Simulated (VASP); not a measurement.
# Shielding tensors and field gradients of SrHfO3

What are the shielding tensors of SrHfO3? The cell has space group Imma, a computed entry that need not be the common form of this compound. The start is a computed cell from the Materials Project.

Method: LDA; plane waves and PAW (Hf_sv_GW, Sr_sv, O), in the first sound run; inputs show where later runs differ, in VASP 6.6.1.

Most raw output is cut from this account.

**1. Set-up**

Symmetry: Imma, No. 74, orthorhombic system. The conventional cell has a = 5.769 Å, b = 8.118 Å, c = 5.793 Å, α = 90.00°, β = 90.00°, γ = 90.00°. Nearest to Hf lie 6 O at 2.07 Å. Nearest to Sr lie 12 O at 2.52 to 3.27 Å. Nearest to O lie 2 Hf at 2.07 Å and 4 Sr at 2.52 to 3.27 Å. O has 2 Hf at 2.07 Å and 4 Sr at 2.64 to 3.13 Å nearest. Farther neighbours and most contacts between anions are not listed.

Coordinates:

```
Hf Sr O
1.0
    -2.88428    4.05898    2.89633
     2.88428   -4.05898    2.89633
     2.88428    4.05898   -2.89633
Hf Sr O
2 2 6
Direct
  0.50000 0.00000 0.50000
  0.00000 0.00000 0.00000
  0.75774 0.50774 0.25000
  0.24226 0.49226 0.75000
  0.32285 0.07285 0.25000
  0.67715 0.92715 0.75000
  0.78928 0.00000 0.28928
  0.21072 0.50000 0.21072
  0.21072 0.00000 0.71072
  0.78928 0.50000 0.78928
```

**2. Relaxation**

The atoms are relaxed first inside the given cell, which is kept (ISIF = 2), since local probes depend on the positions.

File INCAR:

```
SYSTEM = SrHfO3
PREC = Accurate
ENCUT = 520
EDIFF = 1E-06
NELM = 100
ISMEAR = 0
SIGMA = 0.05
LREAL = .FALSE.
ALGO = Normal
GGA = CA
NBANDS = 50
LASPH = .TRUE.
LWAVE = .FALSE.
LCHARG = .FALSE.
KPAR = 4
IBRION = 2
NSW = 60
ISIF = 2
EDIFFG = -0.01
```

File POSCAR:

```
SrHfO3
1.0
   -2.8842796374      4.0589842039      2.8963334330
    2.8842796374     -4.0589842039      2.8963334330
    2.8842796374      4.0589842039     -2.8963334330
Hf Sr O
2 2 6
Direct
    0.5000000000      0.0000000000      0.5000000000
    0.0000000000      0.0000000000      0.0000000000
    0.7577445200      0.5077445200      0.2500000000
    0.2422554800      0.4922554800      0.7500000000
    0.3228499700      0.0728499700      0.2500000000
    0.6771500300      0.9271500300      0.7500000000
    0.7892805900      0.0000000000      0.2892805900
    0.2107194100      0.5000000000      0.2107194100
    0.2107194100      0.0000000000      0.7107194100
    0.7892805900      0.5000000000      0.7892805900
```

File KPOINTS:

```
Automatic mesh
0
Gamma
5 5 5
0 0 0
```

The projector-augmented-wave data sets are Hf_sv_GW, Sr_sv and O (PBE family, release 64).

Launch:

```
> mpirun -np 4 vasp_std
```

Wall time 3.6 min (4 MPI ranks of AMD EPYC 9R45, shared host); peak memory 1.4 GiB.

The PAW data sets were made with PBE, though LDA sets exist; this is a small mismatch. The run keeps the 8 symmetry operations of its start, so it cannot find a distortion of lower symmetry.

Step by step:

```csv
step,energy less that of the first step (eV),largest force (eV/Å)
1,0.0000,0.1055
2,-0.0031,0.0900
3,-0.0096,0.0560
4,-0.0092,0.0723
5,-0.0118,0.0214
6,-0.0118,0.0204
7,-0.0119,0.0020
```

The atoms that moved most (Å):

```csv
atom,dx,dy,dz,length
O5,0.000,0.000,0.035,0.035
O6,0.000,0.000,-0.035,0.035
O10,0.000,0.034,0.000,0.034
O7,0.000,0.034,0.000,0.034
O9,0.000,-0.034,0.000,0.034
O8,0.000,-0.034,0.000,0.034
Sr4,0.000,0.000,-0.017,0.017
Sr3,0.000,0.000,0.017,0.017
```

Final coordinates:

```
Hf Sr O
1.0
    -2.88428    4.05898    2.89633
     2.88428   -4.05898    2.89633
     2.88428    4.05898   -2.89633
Hf Sr O
2 2 6
Direct
  0.50000 0.00000 0.50000
  0.00000 0.00000 0.00000
  0.76066 0.51066 0.25000
  0.23934 0.48934 0.75000
  0.32888 0.07888 0.25000
  0.67112 0.92112 0.75000
  0.79351 0.00000 0.29351
  0.20649 0.50000 0.20649
  0.20649 0.00000 0.70649
  0.79351 0.50000 0.79351
```

Numbers from this step:

```yaml
free_energy_toten: -100.3981 eV
fermi_energy: 3.393 eV
pressure: -4.514 GPa
```

At LDA, with these data sets, the largest force is down to 0.0020 eV/Å.

**3. Ground state**

Linear response needs an insulator, so the gap is checked first.

File INCAR:

```
SYSTEM = SrHfO3
PREC = Accurate
ENCUT = 520
EDIFF = 1E-07
NELM = 100
ISMEAR = 0
SIGMA = 0.01
LREAL = .FALSE.
ALGO = Normal
GGA = CA
NBANDS = 50
LASPH = .TRUE.
LORBIT = 11
LWAVE = .FALSE.
LCHARG = .FALSE.
KPAR = 4
```

File POSCAR:

```
SrHfO3
1.0
   -2.8842796374      4.0589842039      2.8963334330
    2.8842796374     -4.0589842039      2.8963334330
    2.8842796374      4.0589842039     -2.8963334330
Hf Sr O
2 2 6
Direct
    0.5000000000      0.0000000000      0.5000000000
    0.0000000000      0.0000000000      0.0000000000
    0.7606584090      0.5106584090      0.2500000000
    0.2393415910      0.4893415910      0.7500000000
    0.3288842512      0.0788842512      0.2500000000
    0.6711157488      0.9211157488      0.7500000000
    0.7935082046      0.0000000000      0.2935082046
    0.2064917954      0.5000000000      0.2064917954
    0.2064917954      0.0000000000      0.7064917954
    0.7935082046      0.5000000000      0.7935082046
```

File KPOINTS:

```
Automatic mesh
0
Gamma
6 6 6
0 0 0
```

Launch:

```
> mpirun -np 4 vasp_std
```

Elapsed: 1.7 min, on 4 MPI ranks; peak memory 1.7 GiB; 6.1 min of CPU time.

The gap is read on the k-mesh alone, so it is an upper bound where the band edges lie off the mesh.

This step gave:

| Property | Result |
| --- | --- |
| Fermi energy | 3.212 eV |
| pressure | -4.509 GPa |
| gap on the k-mesh | 3.907 eV |
| least direct gap on the k-mesh | 3.937 eV |

The cell has a gap of 3.91 eV on this mesh and a pressure of -4.5 GPa, which holds the misfit of the given cell and coordinates with this functional, and any error of cutoff, mesh and data sets. Spin-orbit coupling is left out, which can shift or reorder these edges.

**4. Shielding tensors**

This step: chemical shifts by linear response (GIPAW), LDA; plane waves and PAW (Hf_sv_GW, Sr_sv, O) (VASP 6.6.1).

LCHIMAG computes the induced currents by linear response. It needs tightly converged orbitals and a cutoff well above the default; LEFG adds the field gradients at no cost.

File INCAR:

```
SYSTEM = SrHfO3
PREC = Accurate
ENCUT = 560
EDIFF = 1E-09
NELM = 100
ISMEAR = 0
SIGMA = 0.01
LREAL = .FALSE.
ALGO = Normal
GGA = CA
NBANDS = 50
LASPH = .TRUE.
LWAVE = .FALSE.
LCHARG = .FALSE.
KPAR = 4
LCHIMAG = .TRUE.
LEFG = .TRUE.
DQ = 0.001
ICHIBARE = 1
LNMR_SYM_RED = .TRUE.
```

POSCAR is that of step 3.

KPOINTS is that of step 3.

PAW data sets: Hf_sv_GW, Sr_sv and O (LDA family, release 64).

Launch:

```
> mpirun -np 4 vasp_std
```

Wall time 42 min (4 MPI ranks); peak memory 6.5 GiB.

Spin-orbit coupling is left out, which changes shieldings on and beside heavy atoms by much.

This step gave:

* free energy (TOTEN): -100.0949 eV
* Fermi energy: 3.260 eV
* pressure: -4.640 GPa
* gap on the k-mesh: 3.905 eV
* least direct gap on the k-mesh: 3.938 eV

Valence and core; the G = 0 term is that of a spherical sample. NMR shielding, by row:

```csv
atom,isotropic shielding (ppm),span (ppm),skew,isotropic shielding without the G = 0 term (ppm)
Hf1,4122,48.69,0.9847,4111
Hf2,4122,48.69,0.9847,4111
Sr3,2833,192.2,0.3543,2822
Sr4,2833,192.2,0.3543,2822
O5,-91.04,268.4,0.6584,-102.2
O6,-91.04,268.4,0.6584,-102.2
O7,-94.98,236.1,0.8389,-106.2
O8,-94.98,236.1,0.8389,-106.2
O9,-94.98,236.1,0.8389,-106.2
O10,-94.98,236.1,0.8389,-106.2
```

Electric field gradients, by row:

```csv
atom,Vxx (V/Å²),Vyy (V/Å²),Vzz (V/Å²),asymmetry
Hf1,31.07,14.84,-45.91,0.354
Hf2,31.07,14.84,-45.91,0.354
Sr3,33.09,11.23,-44.33,0.493
Sr4,33.09,11.23,-44.33,0.493
O5,-8.078,-5.584,13.66,0.183
O6,-8.078,-5.584,13.66,0.183
O7,9.231,2.695,-11.93,0.548
O8,9.231,2.695,-11.93,0.548
O9,9.231,2.695,-11.93,0.548
O10,9.231,2.695,-11.93,0.548
```

**5. Atoms moved**

The atoms are moved at random, which breaks the symmetry and shows how shieldings follow the geometry.

INCAR is that of step 4.

File POSCAR:

```
SrHfO3
1.0
   -2.8842796374      4.0589842039      2.8963334330
    2.8842796374     -4.0589842039      2.8963334330
    2.8842796374      4.0589842039     -2.8963334330
Hf Sr O
2 2 6
Direct
    0.4981590000     -0.0030550000      0.4955870000
   -0.0016210000      0.0060820000      0.0015990000
    0.7612690000      0.5069230000      0.2428570000
    0.2392430000      0.4856820000      0.7498790000
    0.3265970000      0.0745500000      0.2500950000
    0.6809550000      0.9229630000      0.7488840000
    0.7985370000     -0.0030220000      0.2987610000
    0.2062830000      0.4993730000      0.2043930000
    0.2072140000      0.0079530000      0.7102160000
    0.8008190000      0.5130390000      0.8063560000
```

KPOINTS is that of step 4.

Launch:

```
> mpirun -np 4 vasp_std
```

It took 71 min on 4 MPI ranks.

The run was cut off at its time limit.

More ranks or a longer limit would be the way on.

**6. Other data sets, PAW release PBE 64**

This step: chemical shifts by linear response (GIPAW), LDA; plane waves and PAW (Hf, Sr_sv, O) (VASP 6.6.1).

Other PAW data sets are tried: Hf, Sr_sv and O of the family PBE 64, at ENCUT = 560 eV. Names, family and cutoff change together where the inputs show it, so the difference holds all of them.

INCAR: that of step 5 with these lines changed.

```diff
@@ -10,3 +10,3 @@
 GGA = CA
-NBANDS = 50
+NBANDS = 42
 LASPH = .TRUE.
```

File POSCAR:

```
SrHfO3
1.0
   -2.8842796374      4.0589842039      2.8963334330
    2.8842796374     -4.0589842039      2.8963334330
    2.8842796374      4.0589842039     -2.8963334330
Hf Sr O
2 2 6
Direct
    0.5000000000      0.0000000000      0.5000000000
    0.0000000000      0.0000000000      0.0000000000
    0.7606584090      0.5106584090      0.2500000000
    0.2393415910      0.4893415910      0.7500000000
    0.3288842512      0.0788842512      0.2500000000
    0.6711157488      0.9211157488      0.7500000000
    0.7935082046      0.0000000000      0.2935082046
    0.2064917954      0.5000000000      0.2064917954
    0.2064917954      0.0000000000      0.7064917954
    0.7935082046      0.5000000000      0.7935082046
```

KPOINTS is that of step 5.

Potentials, in the order of the species: Hf, Sr_sv and O (PBE family, release 64).

Launch:

```
> mpirun -np 4 vasp_std
```

The job ended after 7.9 min (4 MPI ranks).

The run was cut off at its time limit.

More ranks or a longer limit would be the way on.

**7. Outcome**

```
Hf, isotropic shielding : 4122.1 ppm
Sr, isotropic shielding : 2833.3 ppm
O, isotropic shielding  : -95, -91 ppm
```

At LDA the isotropic shieldings are Hf 4122.1 ppm; Sr 2833.3 ppm; O -95, -91 ppm. The widest tensor is that of O5, with a span (largest less smallest principal value) of 268 ppm. The largest field gradient is Vzz = -45.9 V/Å² at Hf1. Shifts were not obtained, since a shift is the shielding of a reference compound, computed alike, less these values; differences between sites of one element need no reference, and the more shielded site has the lower shift. The G = 0 term is the part set by the sample's shape, taken here for a sphere. Spin-orbit effects on the shifts of and near heavy atoms are left out. No finer mesh was run. The cell has space group Imma, a computed entry that need not be the common form of this compound. The given cell is kept, although it stands at -4.6 GPa at LDA and ENCUT = 560 eV, which holds the mismatch of the given cell with this functional and any basis-set error; the relaxation of the atoms, at LDA and ENCUT = 520 eV, gave -4.5 GPa. Not tabulated here, as repeats of values shown or as unfit to read for their mesh, reference level or band range: gaps (relaxation).

[Lines on the potential files, build, host, timing and source positions are cut from VASP's logs without a mark.]

[Logs are printed without paths, hosts, clocks, repeated set-up lines and the standing remarks that a program may print on its own settings, such as how far it seeks lower states.]

[Hosts, paths, dates, database ids (printed as entryN), source tags and the programs' standing remarks are cut or masked in the printed files.]
